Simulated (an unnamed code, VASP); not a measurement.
# NbMoS4 in two plane-wave programs, part 2 of 3

Wanted: the spread between two codes on one cell, functional and k mesh. The structure shown is the end of the VASP relaxation below.

VASP 6.6.1 and the unnamed code.

So far: The structure; VASP: relaxation, LDA.

### Step 3. The unnamed code: single point, LDA

Level of this step: the unnamed code beside VASP: Kohn-Sham DFT, plane waves, LDA (unnamed code).

The unnamed code runs on its default PAW (the set named soft_2) files.

The same cell, functional (in two slightly different forms), mesh and smearing now go to the unnamed code, which takes its cutoff from its data sets.

Contents of input.yaml:

```yaml
crystal:
  lattice:
    - [5.70306943, 0.0, 0.0]
    - [0.0, 3.28607481, 0.0]
    - [0.0, 0.0, 18.1184383]
  atoms:
    - { symbol: S, position: [0.98967186, 0.0, 0.58451705], spin: 0.6 }
    - { symbol: S, position: [0.50280792, 0.5, 0.58288716], spin: 0.6 }
    - { symbol: S, position: [0.50284379, 0.5, 0.41705172] }
    - { symbol: S, position: [0.98963334, 0.0, 0.41540558] }
    - { symbol: Mo, position: [0.66500255, 0.0, 0.49996021] }
    - { symbol: Nb, position: [0.15892995, 0.5, 0.49994103] }
hamiltonian:
  xc: lda
  pseudopotentials: { kind: paw }
magnetization:
  spin_polarized: true
kpoints:
  mp_grid: { grid: [4, 7, 1] }
scf:
  occupations: { method: gaussian, width: 0.05 }
  n_extra_bands: 5
efield:
  axis: 3
  dipole_correction: true
  ramp_width: 0.04
output:
  forces: true
  eigenvalues: true
```

Command:

```sh
$ dft run input.yaml --threads 4 --pin off --max-ram 9216MiB --backend cpu --events-out ev --progress --plain --runs-dir out
```

Numbers of over 12 decimals in the logs are rounded to 6 here.

What it wrote:

```text
Warning: the band count 31 (scf.n_extra_bands) hosts the net moment |M| = 1.2000 μB (N_el = 51) but caps the reachable moment at 2·n_bands − N_el = 11.0000 μB, below the 33 bands that the automatic rule leaves for it — a moment growing past the seed, or the majority channel's smearing tail, pins there with fewer empty majority states than that count leaves; raise or omit scf.n_extra_bands unless the cap is intended
scf.n_extra_bands = 5 over 26 filled bands (N_el = 51.0): the run solves 31 bands
Engine: dft, aarch64-unknown-linux-gnu
Pseudopotentials: kind: paw
Pseudopotential: S, paw, valence charge 6, recommended cutoff 420 eV (normal), S.paw
Pseudopotential: Mo, paw, valence charge 14, recommended cutoff 420 eV (normal), Mo.paw
Pseudopotential: Nb, paw, valence charge 13, recommended cutoff 420 eV (normal), Nb.paw
Functional definition: SPW92
  exchange = slater_x
  correlation = pw_c
Crystal: 6 atoms, lattice volume = 339.552 Å³
Basis set: ecut = 420 eV, 6649 PW (Γ)
Bands: 31, of which v1, the nominal top of the filled ones, is band 26 counted from 1 (25 counted from 0)
Symmetry: 2 space group operations
k-points: 12 of 28 (time reversal used)
Non-local potential: S, projectors of the file, l = 0: 2, l = 1: 2, l = 2: 2
Non-local potential: Mo, projectors of the file, l = 0: 3, l = 1: 2, l = 2: 2, l = 3: 1
Non-local potential: Nb, projectors of the file, l = 0: 3, l = 1: 2, l = 2: 2, l = 3: 1
PAW form: soft (Blöchl's): semilocal exchange-correlation on the pseudo side does not see the compensation charge
PAW frozen core: S, regenerated for the run's functional, and the local potential with it (the file was generated under x = pbe(κ = 0.804, μ = 0.219515), c = pbe(β = 0.066725))
PAW frozen core: Mo, regenerated for the run's functional, and the local potential with it (the file was generated under x = pbe(κ = 0.804, μ = 0.219515), c = pbe(β = 0.066725))
PAW frozen core: Nb, regenerated for the run's functional, and the local potential with it (the file was generated under x = pbe(κ = 0.804, μ = 0.219515), c = pbe(β = 0.066725))
PAW one-centre angular grid: S, 110 points (default); XC on 64 Gauss nodes
PAW one-centre angular grid: Mo, 590 points (default); XC on 64 Gauss nodes
PAW one-centre angular grid: Nb, 590 points (default); XC on 64 Gauss nodes
Initial density: superposition of atomic densities (neutral atoms: chi_scale 0, normalization atom)
Starting moments: Σ|m| = 1.2 μB on 2 of 6 sites
Initial wavefunctions: pseudopotential atomic-orbital guess
Functional: x = slater, c = lda
SCF iter   1: F=—  HF=-12770.497264 eV  |F-HF|=—  |Δ(HF+E_count)|=         —  Δρ=2.46e-2 (↑2.22e-2 ↓2.46e-2)  dr2=1.11e1  dr2_m=1.11e-1  M=0.030 μB ∫|m|=0.096 μB  β_m=0.31  ethr=3.10e-3  p=-0.000 e·Å  D=-2.85e-8 V/Å  ΔV_dip=0.00 eV  dr2_dipole=2.12e-1  V_vac-E_F(+/−)=6.34/6.34 eV  ⟨swp⟩=10.2  Hψ=4180  notcnv=0
Mixer restart at iter 1: flushing history
efield: sawtooth ramp at fractional position 0.9800 (placed from the atoms, in the widest stretch of the axis that holds none; the zero of the levels goes with the place), width 0.0400; the density the first Hamiltonian is built on has a dipole p = -0.000 e·Å; the dipole correction subtracts the counter field D = -2.85e-8 V/Å, which shifts the + side's vacuum level by +0.00 eV against the − side's; the planar-averaged density in the ramp window peaks in size at 1.3e-6 e/Å³
preconditioner: auto → Resta (q_TF=auto, 1.989 Å⁻¹)  ε∞=3.1  [insulator: Δε(μ)=0.060 eV  Ē_g=8.291 eV  σ=0.050 eV  W_gap=0.59  n_scr=34 (ndim 8)  ℏωp=11.9 eV  f_vac=0.626  D(μ)=1.53/eV (n_scr^D=4)  ε∞_Penn≈3.1  vacuum switching on, ρ_ref=5.0e-3 e/Å³]
spin=Collinear: Resta preconditioning applied to the charge; magnetization (m = ρ↑ − ρ↓) channel mixes plain (no charge-response kernel on spin).
SCF iter   2: F=—  HF=-12769.484141 eV  |F-HF|=—  |Δ(HF+E_count)|=    1.01e0  Δρ=1.20e-2 (↑9.88e-3 ↓1.20e-2)  dr2=1.98e0  dr2_m=5.42e-2  M=0.057 μB ∫|m|=0.092 μB  β_m=0.35  ethr=3.10e-3  p=0.090 e·Å  D=4.82e-2 V/Å  ΔV_dip=-0.87 eV  dr2_dipole=8.13e-2  V_vac-E_F(+/−)=6.52/7.39 eV  ⟨swp⟩=3.0  Hψ=1702  notcnv=0  defer=30
preconditioner: auto → LDOS  [metal: Δε(μ)=0.028 eV  Ē_g=7.684 eV  σ=0.050 eV  W_gap=0.30  n_scr=34 (ndim 8)  ℏωp=11.9 eV  f_vac=0.627  D(μ)=3.50/eV (n_scr^D=16)]
spin=Collinear: LDOS preconditioning applied to the charge; magnetization (m = ρ↑ − ρ↓) channel mixes plain (no charge-response kernel on spin).
density mixer auto → msr1: a metal under ldos (density of states about μ 0.95 of a free-electron gas's, 34 screened modes)
SCF iter   3: F=—  HF=-12769.427648 eV  |F-HF|=—  |Δ(HF+E_count)|=   5.65e-2  Δρ=7.27e-3 (↑6.36e-3 ↓7.27e-3)  dr2=5.13e-1  dr2_m=2.53e-2  M=0.030 μB ∫|m|=0.066 μB  β_m=0.48  ethr=3.10e-3  p=0.046 e·Å  D=2.44e-2 V/Å  ΔV_dip=-0.44 eV  dr2_dipole=1.36e-2  V_vac-E_F(+/−)=6.26/6.70 eV  ⟨swp⟩=2.2  Hψ=1261  notcnv=0  defer=30
SCF iter   4: F=—  HF=-12769.480502 eV  |F-HF|=—  |Δ(HF+E_count)|=   5.29e-2  Δρ=2.42e-3 (↑2.42e-3 ↓2.36e-3)  dr2=4.14e-2  dr2_m=3.39e-3  M=0.012 μB ∫|m|=0.029 μB  β_m=0.59  ethr=1.01e-3  p=0.008 e·Å  D=4.47e-3 V/Å  ΔV_dip=-0.08 eV  dr2_dipole=1.20e-4  V_vac-E_F(+/−)=6.34/6.42 eV  ⟨swp⟩=2.7  Hψ=1182  notcnv=0  defer=30
SCF iter   5: F=—  HF=-12769.477082 eV  |F-HF|=—  |Δ(HF+E_count)|=   3.42e-3  Δρ=5.03e-4 (↑4.93e-4 ↓5.03e-4)  dr2=3.51e-3  dr2_m=1.22e-4  M=0.003 μB ∫|m|=0.008 μB  β_m=0.63  ethr=8.12e-5  p=0.001 e·Å  D=6.86e-4 V/Å  ΔV_dip=-0.01 eV  dr2_dipole=4.09e-5  V_vac-E_F(+/−)=6.34/6.35 eV  ⟨swp⟩=2.1  Hψ=1275  notcnv=0  defer=30
SCF iter   6: F=—  HF=-12769.477371 eV  |F-HF|=—  |Δ(HF+E_count)|=   2.89e-4  Δρ=1.74e-4 (↑1.74e-4 ↓1.74e-4)  dr2=3.16e-4  dr2_m=4.82e-6  M=0.001 μB ∫|m|=0.002 μB  β_m=0.80  ethr=6.89e-6  p=-0.001 e·Å  D=-4.63e-4 V/Å  ΔV_dip=0.01 eV  dr2_dipole=1.68e-9  V_vac-E_F(+/−)=6.36/6.35 eV  ⟨swp⟩=2.0  Hψ=1179  notcnv=0  defer=30
SCF iter   7: F=—  HF=-12769.477561 eV  |F-HF|=—  |Δ(HF+E_count)|=   1.90e-4  Δρ=3.49e-5 (↑3.46e-5 ↓3.49e-5)  dr2=2.26e-5  dr2_m=3.60e-8  M=0.000 μB ∫|m|=0.000 μB  β_m=0.71  ethr=6.19e-7  p=0.000 e·Å  D=2.07e-4 V/Å  ΔV_dip=-0.00 eV  dr2_dipole=2.25e-6  V_vac-E_F(+/−)=6.35/6.36 eV  ⟨swp⟩=2.3  Hψ=1134  notcnv=0  defer=30
SCF iter   8: F=—  HF=-12769.477560 eV  |F-HF|=—  |Δ(HF+E_count)|=   8.51e-7  Δρ=1.12e-5 (↑1.12e-5 ↓1.01e-5)  dr2=1.59e-6  dr2_m=3.06e-8  M=0.000 μB ∫|m|=0.000 μB  β_m=0.74  ethr=4.43e-8  p=-0.000 e·Å  D=-9.86e-5 V/Å  ΔV_dip=0.00 eV  dr2_dipole=6.43e-8  V_vac-E_F(+/−)=6.36/6.35 eV  ⟨swp⟩=2.9  Hψ=1503  notcnv=0  defer=30
SCF iter   9: F=—  HF=-12769.477561 eV  |F-HF|=—  |Δ(HF+E_count)|=   7.14e-7  Δρ=3.36e-6 (↑3.27e-6 ↓3.36e-6)  dr2=1.28e-7  dr2_m=1.02e-8  M=0.000 μB ∫|m|=0.000 μB  β_m=0.73  ethr=3.11e-9  p=-0.000 e·Å  D=-3.86e-5 V/Å  ΔV_dip=0.00 eV  dr2_dipole=1.56e-8  V_vac-E_F(+/−)=6.36/6.35 eV  ⟨swp⟩=2.2  Hψ=1329  notcnv=0  defer=30
SCF iter  10: F=—  HF=-12769.477561 eV  |F-HF|=—  |Δ(HF+E_count)|=   9.08e-8  Δρ=1.14e-6 (↑1.05e-6 ↓1.14e-6)  dr2=1.48e-8  dr2_m=1.23e-9  M=0.000 μB ∫|m|=0.000 μB  β_m=0.76  ethr=2.51e-10  p=-0.000 e·Å  D=-5.62e-5 V/Å  ΔV_dip=0.00 eV  dr2_dipole=4.80e-10  V_vac-E_F(+/−)=6.36/6.35 eV  ⟨swp⟩=2.2  Hψ=1187  notcnv=0  defer=30
SCF iter  11: F=—  HF=-12769.477561 eV  |F-HF|=—  |Δ(HF+E_count)|=   8.35e-9  Δρ=4.26e-7 (↑3.64e-7 ↓4.26e-7)  dr2=1.46e-9  dr2_m=1.47e-10  M=0.000 μB ∫|m|=0.000 μB  β_m=0.78  ethr=2.90e-11  p=-0.000 e·Å  D=-5.47e-5 V/Å  ΔV_dip=0.00 eV  dr2_dipole=6.43e-13  V_vac-E_F(+/−)=6.36/6.35 eV  ⟨swp⟩=2.3  Hψ=1202  notcnv=0  defer=30
SCF iter  12: F=-12769.477561 eV  HF=-12769.477561 eV  |F-HF|=2.80e-10  |Δ(HF+E_count)|=   1.67e-9  Δρ=1.57e-7 (↑1.57e-7 ↓1.50e-7)  dr2=5.35e-10  dr2_m=2.26e-11  M=0.000 μB ∫|m|=0.000 μB  ethr=2.86e-12  p=-0.000 e·Å  D=-5.46e-5 V/Å  ΔV_dip=0.00 eV  dr2_dipole=1.00e-11  V_vac-E_F(+/−)=6.36/6.35 eV  ⟨swp⟩=10.0  Hψ=2827  notcnv=0
SCF 1 converged in 12 iterations: F = -12769.477561 eV  dr2 = 5.35e-10
  greatest PAW one-centre occupation: 0.999 electrons in one spin orbital (limit 2), on the Mo atom at site 4 (counted from 0), in its partial waves of l = 0
WARN: the starting moments were not kept: the SCF closed with an absolute magnetisation of 1.1e-5 μB, where they sum to 1.2 μB in size (2 sites). That is at most 0.1 of that sum. Measured as dr2_m measures the in/out step, that magnetisation stands 1.2e-11 eV from none, at or under the dr2_threshold of 1.0e-7 eV: it is no larger than a step whose dr2_m would equal this threshold. The system may hold no moment; this S [...]
SCF converged after 12 iterations
Magnetization: 0.0000 μB (25.5000 up, 25.5000 down)
Absolute magnetization: 0.0000 μB (∫|ρ↑−ρ↓|, with the PAW one-centre terms)
Spin contamination: 0.0000 ħ² per cell (⟨S²⟩ above its minimum at these occupations)
Per-site moments (μB) at R_I (Å): [(-3.910571220384534e-7, 0.991340), (-3.398373230747472e-7, 0.994522), (-2.529867823491889e-7, 0.994403), (-2.7146943509229493e-7, 0.991260), (3.0440085194573403e-6, 0.991260), (2.827371508526798e-6, 1.008538)]
Free energy (F): -12769.477561 eV
Harris-Foulkes:  -12769.477561 eV  (|F-HF|=2.80e-10)
Internal energy: -12769.474312 eV  (E = F + TS)
E sigma→0 (E₀):  -12769.475936 eV
Entropy (-TS):   -0.003249 eV (-0.541 meV/atom)
Fermi energy:    -1.198158 eV
Dipole field:    D = -0.000058 V/Å  (p = -0.000109 e·Å, saw-weighted, corrected)
Work function:   Φ+ = 6.3558 eV   Φ− = 6.3547 eV
Levels:          The Fermi level and band energies are counted from a zero that moves with the ramp; work functions are not
--- Per-component energies (eV) ---
  E_band       = -853.358325
  E_kinetic    = 1265.571157
  E_local      = -25332.273171  (includes V_loc(G=0)·N_el)
  E_nonlocal   = 387.812502
  E_hartree    = 11948.588717
  E_xc         = -742.208709
  E_vxc        = -792.633517  (∫ρ·V_xc dr)
  E_paw        = -8328.845572  (= ΣΔE_a)
  E_vpaw       = -279.012592  (= ΣTr[D̂ρ^β])
  E_aug_tail   = 0.000036  (compensation charges beyond the density's cutoff)
  E_efield     = 0.000000  (sawtooth field / dipole correction)
  E_vefield    = -0.000000  (∫n·V_field dr)
  E_ewald      = 8030.369427
  E_core_change = 1.511301  (= ΣΔE_core)
  E_smearing   = -0.003249  (= −TS)
  E_closure    = -0.000000  (closes the sum)
  Σ components = -12769.477561   (vs F -12769.477561, Δ=0.00e0)
--- Forces (eV/Å), atoms counted from 1 ---
  atom   1  S      0.05022901    -0.00000000    -0.15830007
  atom   2  S     -0.05682090    -0.00000000    -0.07945363
  atom   3  S     -0.05736473    -0.00000000     0.07366460
  atom   4  S      0.05060552    -0.00000000     0.15310393
  atom   5  Mo     0.00420097    -0.00000000     0.00472894
  atom   6  Nb     0.00927913    -0.00000000     0.00629211
  max |Σ_I F_I| component: 1.29e-4 eV/Å
--- Band table (eV; the first three rows and the last of 24) ---
  k-point 0 ↑: bands = [... 22 lower, -2.2977, -2.2012, -1.4246, -0.4220, 1.2725, 1.6504, 1.7104, 1.7452, ... 1 higher]
  k-point 1 ↑: bands = [... 22 lower, -2.4369, -1.8923, -1.2869, -0.6155, 1.0804, 1.5305, 1.7024, 1.9906, ... 1 higher]
  k-point 2 ↑: bands = [... 22 lower, -2.7131, -1.7903, -1.3893, -0.9056, 0.5630, 1.4588, 1.5777, 1.6971, ... 1 higher]
  k-point 11 ↓: bands = [... 22 lower, -2.3967, -2.2909, -1.5505, -1.3994, 0.9489, 1.6239, 1.7259, 2.3167, ... 1 higher]
```

Run time: 7.7 s. Hardware: 4 threads of Arm Neoverse V2, shared host; peak memory 0.67 GiB; 29 s of CPU time.

The column dr2 measures how far the density is from self-consistency, as an energy; F and HF (Harris–Foulkes) agree once it is small.

### Step 4. Differences

Known differences besides the potentials themselves: the two LDA forms differ slightly; the data sets hold 51 valence electrons in the unnamed code (default PAW (the set named soft_2) files) and 41 in VASP; the cutoff is 420 eV in the unnamed code and 300 eV in VASP (PREC = Normal); VASP's log shows a relativistic correction to its local exchange, the unnamed code's none. Total energies have different zeros and are not compared.

At this near-relaxed geometry the largest component of a force difference is 155 meV/Å. VASP's last cycles still show a density residual of 4e-03, so its state may not be settled.

### Step 5. What the set-up changes

Further runs change the set-up of one program: the unnamed code's method, potentials or start, or VASP's data sets, cutoff or form of LDA. The table gives the unnamed code less VASP for each quantity, since a change that brings one quantity closer may part another.

```tsv
run	r.m.s. force difference (meV/Å)
as above	66
The unnamed code's larger PAW set (cutoff 770 eV)	65
norm-conserving potentials (cutoff 1116 eV)	63
```

Wall times of the further runs, in the table's order: the unnamed code 34 s and the unnamed code 55 s, on 4 threads of Arm Neoverse V2, shared host.

### Step 6. VASP: band structure, LDA

A single point gives forces, pressure and levels at one fixed geometry, so differences don't come from the geometry; what else differs is listed under the comparison.

Contents of INCAR:

```
SYSTEM = NbMoS4
PREC = Normal
ENCUT = 300
EDIFF = 1E-06
NELM = 120
ISMEAR = 0
SIGMA = 0.05
LREAL = .FALSE.
ALGO = Fast
GGA = CA
NBANDS = 39
ISPIN = 2
MAGMOM = 0.6 0.6 0 0 0 0
LMAXMIX = 4
LORBIT = 11
LWAVE = .TRUE.
LCHARG = .TRUE.
IDIPOL = 3
LDIPOL = .TRUE.
DIPOL = 0.5 0.5 0.5
LVHAR = .TRUE.
LVACPOTAV = .TRUE.
LELF = .TRUE.
NEDOS = 1500
```

Contents of POSCAR:

```
NbMoS4
1.0
    5.7030694290      0.0000000000      0.0000000000
    0.0000000000      3.2860748100      0.0000000000
    0.0000000000      0.0000000000     18.1184382997
S Mo Nb
4 1 1
Direct
    0.9896718587      0.0000000000      0.5845170483
    0.5028079186      0.5000000000      0.5828871562
    0.5028437931      0.5000000000      0.4170517239
    0.9896333434      0.0000000000      0.4154055805
    0.6650025507      0.0000000000      0.4999602134
    0.1589299545      0.5000000000      0.4999410347
```

Contents of KPOINTS:

```
Automatic mesh
0
Gamma
4 7 1
0 0 0
```

Contents of KPOINTS_OPT:

```
Line mode
14
Line-mode
Reciprocal
  0.00000000   0.00000000   0.00000000 GAMMA
 -0.50000000   0.00000000   0.00000000 X

 -0.50000000   0.00000000   0.00000000 X
 -0.50000000  -0.50000000   0.00000000 S

 -0.50000000  -0.50000000   0.00000000 S
  0.00000000  -0.50000000   0.00000000 Y

  0.00000000  -0.50000000   0.00000000 Y
  0.00000000   0.00000000   0.00000000 GAMMA

  0.00000000   0.00000000   0.00000000 GAMMA
 -0.50000000  -0.50000000   0.00000000 S
```

Potentials, in the order of the species: S, Mo and Nb_pv (LDA family, release 64).

Command:

```sh
$ mpirun -np 2 vasp_std
```

What it wrote:

```text
[banner, memory and clock lines left out]
running    2 mpi-ranks, on    1 nodes
[...]
LDA part: xc-table for (Slater(with rela. corr.)+CA(PZ))
 , standard interpolation
|                                                                             |
|           W    W    AA    RRRRR   N    N  II  N    N   GGGG   !!!           |
|           W    W   A  A   R    R  NN   N  II  NN   N  G    G  !!!           |
|           W    W  A    A  R    R  N N  N  II  N N  N  G       !!!           |
|           W WW W  AAAAAA  RRRRR   N  N N  II  N  N N  G  GGG   !            |
|           WW  WW  A    A  R   R   N   NN  II  N   NN  G    G                |
|           W    W  A    A  R    R  N    N  II  N    N   GGGG   !!!           |
|                                                                             |
|     The number of bands has been changed from the values supplied in        |
|     The orbitals not found in the WAVECAR file will be initialized with     |
|     random numbers, which is usually adequate. For correlated               |
[...]
1 F= -.47800050E+02 E0= -.47798337E+02  d E =-.342450E-02  mag=    -0.0001
 Start KPOINTS_OPT (optional k-point list driver)
k-point batch [1-12\70]
       N       E                     dE             ncg
DAV:   1    -0.250998190451E+04   -0.43300E+04     2144
DAV:   2    -0.524152936496E+04   -0.27315E+04     2416
DAV:   3    -0.553333006055E+04   -0.29180E+03     2448
DAV:   4    -0.554283075515E+04   -0.95007E+01     2592
DAV:   5    -0.554305091967E+04   -0.22016E+00     2568
DAV:   6    -0.554305837329E+04   -0.74536E-02     2768
DAV:   7    -0.554305859685E+04   -0.22357E-03     2688
DAV:   8    -0.554305860489E+04   -0.80407E-05     2432
DAV:   9    -0.554305860496E+04   -0.72996E-07     1608
[...]
k-point batch [61-70\70]
       N       E                     dE             ncg
DAV:   1    -0.198277795594E+04   -0.10024E+05     1760
DAV:   2    -0.422624726783E+04   -0.22435E+04     2224
DAV:   3    -0.443564359677E+04   -0.20940E+03     2056
DAV:   4    -0.444150248337E+04   -0.58589E+01     2208
DAV:   5    -0.444163574643E+04   -0.13326E+00     2104
DAV:   6    -0.444164139240E+04   -0.56460E-02     2248
DAV:   7    -0.444164167712E+04   -0.28472E-03     2136
DAV:   8    -0.444164169190E+04   -0.14780E-04     2136
DAV:   9    -0.444164169277E+04   -0.86608E-06     1560
 writing wavefunctions
```

(Part 2 of 3 ends here.)

[Lines on the potential files, build, host, timing and source positions are cut from VASP's logs without a mark.]

[Logs are printed without paths, hosts, clocks, repeated set-up lines and the standing remarks that a program may print on its own settings, such as how far it seeks lower states.]

[Hosts, paths, dates, database ids (printed as entryN), source tags and the programs' standing remarks are cut or masked in the printed files.]
